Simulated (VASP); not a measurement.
# ZrNbN2: single point with PBEsol

Crystal: ZrNbN2.

```xyz
4
Lattice="5.4394 0.0132 0.0081 4.5119 3.0382 0.0081 4.5119 1.3835 2.7050" Properties=species:S:1:pos:R:3 pbc="T T T"
Zr    7.2316    2.2175    1.3606
Nb    0.0000    0.0000    0.0000
N    10.8280    3.3203    2.0372
N     3.6352    1.1147    0.6839
```

The cell comes from a database or a generator and needn't be the stable form of this composition.

| Quantity | Value |
| --- | --- |
| Program | VASP 6.6.1 |
| Task | single point |
| Functional | PBEsol |
| Potentials or basis | VASP PAW PBE potentials, release 64 (Zr_sv, Nb_sv, N) |
| Cutoff | 520 eV |
| k mesh | 7 × 7 × 7 |
| Occupations | methfessel-paxton, width 0.05 eV |
| Spin | no spin polarisation |

```yaml
Pressure: 0.0 GPa
Largest_force: 0.036 eV/Å
Band_gap_on_the_k_mesh: none (metal or under the smearing width)
```

Forces in eV/Å, atoms in the order of the input:
```
Zr   0.000  0.000  0.000
Nb   0.000  0.000  0.000
N   -0.034 -0.010 -0.006
N    0.034  0.010  0.006
```

Levels at points of the mesh, in eV from the Fermi level:
```
           k point  band 15  band 16  band 17  band 18  band 19  band 20
(0.00, 0.00, 0.00)    -2.96    -2.91    -1.30    -1.30    -1.13     0.76
```

Run time: 110 s on 1 thread of Intel(R) Xeon(R) Platinum 8488C (Sapphire Rapids), with other jobs on the host, peak memory 0.26 GiB.

Caveat: the PAW data sets were made with another functional, which shifts forces and pressure a little.
